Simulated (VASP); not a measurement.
# VSe2 (P-3m1) in VASP: single point with LDA

Aim: the single point of VSe2 with LDA.

All numbers are computed with VASP 6.6.1; they aren't measurements. Logs are shortened: lines on timing, memory, paths and dates and some standing lists are left out, and cuts for length are marked.

### 1 The cell of the first run

Symmetry: P-3m1, No. 164, trigonal system. The conventional cell has a = 3.253 Å, b = 3.253 Å, c = 5.942 Å, α = 90.00°, β = 90.00°, γ = 120.00°. Within 3.2 Å of V (site symmetry -3m) lie 6 Se at 2.44 Å. Se (site symmetry 3m) has 3 V at 2.44 Å within 3.2 Å.

### 2 Single point, LDA

INCAR reads:

```
PREC     = Accurate       # precision mode
ENCUT    = 520            # plane-wave cutoff, eV
EDIFF    = 1E-7           # SCF threshold, eV
ISMEAR   = 0              # smearing method
SIGMA    = 0.1            # smearing width, eV
LREAL    = False          # projectors in reciprocal space
LASPH    = True           # aspherical terms in the spheres
NELM     = 100            # most SCF steps
ALGO     = Normal         # electronic algorithm
ISIF     = 2              # what is computed and relaxed
LWAVE    = False          # write WAVECAR
LCHARG   = False          # write CHGCAR
NBANDS   = 20             # bands
```

KPOINTS reads:

```
Automatic mesh
0
Gamma
  18 18 8
```

POSCAR reads:

```
VSe2
1.0
    3.2532312255      0.0000000000      0.0000000000
   -1.6266156127      2.8173808857      0.0000000000
    0.0000000000      0.0000000000      5.9416676963
V Se
1 2
Direct
    0.0000000000      0.0000000000      0.0000000000
    0.3333333333      0.6666666667      0.2616942014
    0.6666666667      0.3333333333      0.7383057986
```

Potentials or basis: VASP PAW LDA potentials, release 64 (V_sv, Se).

Command:

```bash
> cat potpaw_LDA.64/V_sv/POTCAR potpaw_LDA.64/Se/POTCAR > POTCAR
> mpirun -np 1 vasp_std > vasp.out
```

OUTCAR:

```text
PREC = Accurate
   ENCUT = 520
   EDIFF = 1E-7
   ISMEAR = 0
   LREAL = False
   LASPH = True
   NELM = 100
   ISIF = 2

 ion  position               nearest neighbor table
   1  0.000  0.000  0.000-   2 2.44   3 2.44   3 2.44   2 2.44   3 2.44   2 2.44
   2  0.333  0.667  0.262-   1 2.44   1 2.44   1 2.44
   3  0.667  0.333  0.738-   1 2.44   1 2.44   1 2.44

  LATTYP: Found a hexagonal cell.
 ALAT       =     3.2532312255
 C/A-ratio  =     1.8263896060

  Lattice vectors:

 A1 = (   3.2532312255,   0.0000000000,   0.0000000000)
 A2 = (  -1.6266156127,   2.8173808857,   0.0000000000)
 A3 = (   0.0000000000,   0.0000000000,   5.9416676963)

Analysis of symmetry for initial positions (statically):
=====================================================================
 Subroutine PRICEL returns:
 Original cell was already a primitive cell.

 Routine SETGRP: Setting up the symmetry group for a
 hexagonal supercell.

 Subroutine GETGRP returns: Found 12 space group operations
 (whereof 12 operations were pure point group operations)
 out of a pool of 24 trial point group operations.

The static configuration has the point symmetry D_3d.

Analysis of symmetry for dynamics (positions and initial velocities):
=====================================================================
 Subroutine PRICEL returns:
 Original cell was already a primitive cell.

 Routine SETGRP: Setting up the symmetry group for a
 hexagonal supercell.

 Subroutine GETGRP returns: Found 12 space group operations
 (whereof 12 operations were pure point group operations)
 out of a pool of 24 trial point group operations.

The dynamic configuration has the point symmetry D_3d.

 Subroutine INISYM returns: Found 12 space group operations
 (whereof 12 operations are pure point group operations),
 and found     1 'primitive' translations

----------------------------------------------------------------------------------------

                                     Primitive cell

  volume of cell :      54.4589

  direct lattice vectors                    reciprocal lattice vectors
     3.253231225  0.000000000  0.000000000     0.307386697  0.177469792  0.000000000
    -1.626615613  2.817380886  0.000000000     0.000000000  0.354939584  0.000000000
     0.000000000  0.000000000  5.941667696     0.000000000  0.000000000  0.168302916

  length of vectors
     3.253231225  3.253231226  5.941667696     0.354939584  0.354939584  0.168302916

  position of ions in fractional coordinates (direct lattice)
     0.000000000  0.000000000  0.000000000
     0.333333333  0.666666667  0.261694201
     0.666666667  0.333333333  0.738305799

  ion indices of the primitive-cell ions
   primitive index   ion index
                 1           1
                 2           2
                 3           3

----------------------------------------------------------------------------------------

 KPOINTS: Automatic mesh

Automatic generation of k-mesh.
 Grid dimensions read from file:
 generate k-points for:   18   18    8

 Generating k-lattice:

  Cartesian coordinates                     Fractional coordinates (reciprocal lattice)
     0.017077039  0.009859433  0.000000000     0.055555556  0.000000000  0.000000000
     0.000000000  0.019718866  0.000000000     0.000000000  0.055555556  0.000000000
     0.000000000  0.000000000  0.021037865     0.000000000  0.000000000  0.125000000

  Length of vectors
     0.019718866  0.019718866  0.021037865

  Shift w.r.t. Gamma in fractional coordinates (k-lattice)
     0.000000000  0.000000000  0.000000000

 Subroutine IBZKPT returns following result:
 ===========================================

 Found    266 irreducible k-points:

 Following reciprocal coordinates:
            Coordinates               Weight
  0.000000  0.000000  0.000000      1.000000
  0.055556  0.000000  0.000000      6.000000
  0.111111  0.000000  0.000000      6.000000
  0.166667  0.000000  0.000000      6.000000
  0.222222  0.000000  0.000000      6.000000
  0.277778  0.000000  0.000000      6.000000
[... 16 lines left out ...]
  0.333333  0.111111  0.000000     12.000000
  0.388889  0.111111  0.000000     12.000000
 [... further k-points ...]
   k-points           NKPTS =    266   k-points in BZ     NKDIM =    266   number of bands    NBANDS=     20
   number of dos      NEDOS =    301   number of ions     NIONS =      3
   total plane-waves  NPLWV =  27648
   dimension x,y,z NGX =    24 NGY =   24 NGZ =   48
   dimension x,y,z NGXF=    48 NGYF=   48 NGZF=   96
   ions per type =               1   2
   NGX,Y,Z   is equivalent  to a cutoff of  12.26, 12.26, 13.43 a.u.
   NGXF,Y,Z  is equivalent  to a cutoff of  24.53, 24.53, 26.86 a.u.
 SYSTEM =  unknown system
   PREC   = accura    normal or accurate (medium, high low for compatibility)
   ISTART =      0    job   : 0-new  1-cont  2-samecut
   ICHARG =      2    charge: 1-file 2-atom 10-const
   ISPIN  =      1    spin polarized calculation?
   LNONCOLLINEAR =      F non collinear calculations
   LSORBIT =      F    spin-orbit coupling
   LASPH  =      T    aspherical Exc in radial PAW
   ENCUT  =  520.0 eV  38.22 Ry    6.18 a.u.   6.05  6.05 11.05*2*pi/ulx,y,z
   NELM   =    100;   NELMIN=  2; NELMDL= -5     # of ELM steps
   EDIFF  = 0.1E-06   stopping-criterion for ELM
   LREAL  =      F    real-space projection
   EDIFFG = 0.1E-05   stopping-criterion for IOM
   NSW    =      0    number of steps for IOM
   IBRION =     -1    ionic relax: 0-MD 1-quasi-New 2-CG
   NFREE  =      0    steps in history (QN), initial steepest desc. (CG)
   ISIF   =      2    stress and relaxation
   ISYM   =      2    0-nonsym 1-usesym 2-fastsym
   POTIM  = 0.5000    time-step for ionic-motion
   TEBEG  =    0.0;   TEEND  =   0.0 temperature during run
   PSTRESS=    0.0 pullay stress
   NELECT =      25.0000    total number of electrons
   NUPDOWN=      -1.0000    fix difference up-down
   EMIN   =  10.00;   EMAX   =-10.00  energy-range for DOS
   EFERMI =   0.00;   METHOD = LEGACY
   ISMEAR =     0;   SIGMA  =   0.10  broadening in eV -4-tet -1-fermi 0-gaus
   EFERMI_NEDOS =   21; number of points for ismear=-14 and -15
   IALGO  =     38    algorithm
   IMIX   =      4    mixing-type and parameters
     AMIX     =   0.40;   BMIX     =  1.00
     AMIX_MAG =   1.60;   BMIX_MAG =  1.00
  volume/ion in A,a.u.               =      18.15       122.50
  Fermi-wavevector in a.u.,A,eV,Ry     =   1.262889  2.386514 21.699781  1.594889
  Thomas-Fermi vector in A             =   2.396274
   LORBIT       =      0    0 simple, 1 ext, 2 COOP (PROOUT), +10 PAW based schemes
   GGA     = CA    functional components
   LHFCALC =     F    Hartree Fock is set to
   AEXX    =    0.0000 exact exchange contribution
   IVDW    =     0    specifies the selected vdW correction
   LEPSILON=     F    determine dielectric tensor
   LRPA    =     F    only Hartree local field effects (RPA)
 non-spin polarized calculation
 Gauss-broadening in eV      SIGMA  =   0.10
  energy-cutoff  :      520.00
  volume of cell :       54.46
 maximum number of plane-waves:      1506
   NGX = 13   NGY = 13   NGZ = 23

 number of electron      24.9999999 magnetization

 Free energy of the ion-electron system (eV)
  ---------------------------------------------------
  ext. energy  EPLUGINS =         0.00000000
  ---------------------------------------------------
  free energy    TOTEN  =       -20.47387650 eV

  energy without entropy =      -20.46218057  energy(sigma->0) =      -20.46802854

 E-fermi :   6.5133     XC(G=0): -11.1589

 val. band max:        6.5118701736   @ k =  -0.1667   0.4444   0.2500
 cond. band min:       6.5150999575   @ k =   0.1111   0.0000   0.1250
 fundamental gap:      0.0032297839
 Fermi energy:         6.5132696728

 k-point     1 :       0.0000    0.0000    0.0000
  band No.  band energies     occupation
      1     -57.3126      2.00000
      2     -31.5899      2.00000
      3     -31.5899      2.00000
      4     -31.5473      2.00000
      5      -8.6509      2.00000
      6      -6.9904      2.00000
[... 12 lines left out ...]
     19      13.3303      0.00000
     20      16.6169      0.00000

 k-point     2 :       0.0556    0.0000    0.0000
  band No.  band energies     occupation
      1     -57.3122      2.00000
      2     -31.5936      2.00000
      3     -31.5907      2.00000
      4     -31.5465      2.00000
      5      -8.6050      2.00000
      6      -6.9656      2.00000
[... 12 lines left out ...]
     19      13.5350      0.00000
     20      16.4336      0.00000

 k-point     3 :       0.1111    0.0000    0.0000
  band No.  band energies     occupation
      1     -57.3111      2.00000
      2     -31.6044      2.00000
      3     -31.5932      2.00000
      4     -31.5442      2.00000
      5      -8.4688      2.00000
      6      -6.8931      2.00000
[... 12 lines left out ...]
     19      14.0861      0.00000
     20      16.1425      0.00000

 k-point     4 :       0.1667    0.0000    0.0000
  band No.  band energies     occupation
      1     -57.3094      2.00000
      2     -31.6209      2.00000
      3     -31.5970      2.00000
      4     -31.5407      2.00000
      5      -8.2480      2.00000
      6      -6.7785      2.00000
[... 12 lines left out ...]
     19      14.4060      0.00000
     20      16.2855      0.00000

 k-point     5 :       0.2222    0.0000    0.0000
  band No.  band energies     occupation
      1     -57.3074      2.00000
      2     -31.6411      2.00000
      3     -31.6017      2.00000
      4     -31.5363      2.00000
      5      -7.9528      2.00000
      6      -6.6323      2.00000
[... 12 lines left out ...]
     19      14.5077      0.00000
     20      15.4500      0.00000
[... 353 lines left out ...]
      6      -6.4182      2.00000
[... 12 lines left out ...]
     19      14.7962      0.00000
     20      14.8277      0.00000

 k-point    22 :       0.2778    0.1111    0.0000
  band No.  band energies     occupation
      1     -57.3026      2.00000
      2     -31.6820      2.00000
      3     -31.6184      2.00000
      4     -31.5262      2.00000
      5      -7.1128      2.00000
      6      -6.2725      2.00000
[... 12 lines left out ...]
     19      14.4764      0.00000
     20      14.5915      0.00000

 k-point    23 :       0.3333    0.1111    0.0000
  band No.  band energies     occupation
      1     -57.3010      2.00000
      2     -31.6960      2.00000
      3     -31.6233      2.00000
      4     -31.5229      2.00000
      5      -6.7463      2.00000
      6      -6.1667      2.00000
[... 12 lines left out ...]
     19      14.1971      0.00000
     20      14.4275      0.00000

 k-point    24 :       0.3889    0.1111    0.0000
  band No.  band energies     occupation
      1     -57.2999      2.00000
      2     -31.7051      2.00000
      3     -31.6264      2.00000
      4     -31.5207      2.00000
      5      -6.4359      2.00000
      6      -6.1376      2.00000
[... 12 lines left out ...]
     19      13.9966      0.00000
     20      14.3693      0.00000

 [... further k-points ...]
[... 5 lines left out ...]
  --------------------------------------------------------------------------------------
  -------------------------------------------------------------------------------------
  Total        0.1030199      0.1030199      0.1160488      0.0000000      0.0000000      0.0000000
  in kB        3.0308399      3.0308399      3.4141489      0.0000000      0.0000000      0.0000000
  external PRESSURE =       3.1586095 kB  Pullay stress =       0.0000000 kB

 VOLUME and BASIS-vectors are now :
 -----------------------------------------------------------------------------
  energy-cutoff  :      520.00
  volume of cell :       54.46
      direct lattice vectors                 reciprocal lattice vectors
     3.253231225  0.000000000  0.000000000     0.307386697  0.177469792  0.000000000
    -1.626615613  2.817380886  0.000000000     0.000000000  0.354939584  0.000000000
     0.000000000  0.000000000  5.941667696     0.000000000  0.000000000  0.168302916

 POSITION                                       TOTAL-FORCE (eV/Angst)
 -----------------------------------------------------------------------------------
      0.00000      0.00000      0.00000        -0.000000      0.000000      0.000000
     -0.00000      1.87825      1.55490        -0.000000      0.000000      0.045177
      1.62662      0.93913      4.38677         0.000000      0.000000     -0.045177
 -----------------------------------------------------------------------------------
    total drift:                               -0.000000      0.000000      0.000000

  FREE ENERGIE OF THE ION-ELECTRON SYSTEM (eV)
  ---------------------------------------------------
  free  energy   TOTEN  =       -20.4738765028 eV

  energy  without entropy=      -20.4621805702  energy(sigma->0) =      -20.46802854
```

Wall time 2.1 min (1 thread of AMD EPYC 9R45 (Zen 5), shared host); peak memory 0.34 GiB.

What came out:

* Free energy: -20.4739 eV
* Pressure: 0.3 GPa
* Largest force: 0.045 eV/Å

Forces in eV/Å, atoms in the order of the input:
```
V    0.000  0.000  0.000
Se   0.000  0.000  0.045
Se   0.000  0.000 -0.045
```

Levels at points of the mesh, in eV from the Fermi level:
| k point | band 9 | band 10 | band 11 | band 12 | band 13 | band 14 | band 15 | band 16 | band 17 | band 18 |
| --- | --- | --- | --- | --- | --- | --- | --- | --- | --- | --- |
| (0.00, 0.00, 0.00) | -2.38 | -0.39 | -0.18 | -0.10 | -0.10 | 1.14 | 1.14 | 3.38 | 3.38 | 6.58 |
| (0.50, 0.00, 0.00) | -3.47 | -3.34 | -2.58 | -1.24 | -0.65 | 0.91 | 1.40 | 2.79 | 3.57 | 6.36 |
| (0.00, 0.00, 0.50) | -2.34 | -2.34 | -0.11 | -0.11 | 0.64 | 0.87 | 0.87 | 3.76 | 3.76 | 7.04 |
| (0.50, 0.00, 0.50) | -3.56 | -2.79 | -1.55 | -1.12 | -0.74 | 0.91 | 1.41 | 2.87 | 3.85 | 4.63 |

Caveat: the run has no spin polarisation. With open d or f shells a metallic result of LDA can be an artefact of self-interaction; +U or a hybrid may open a gap.
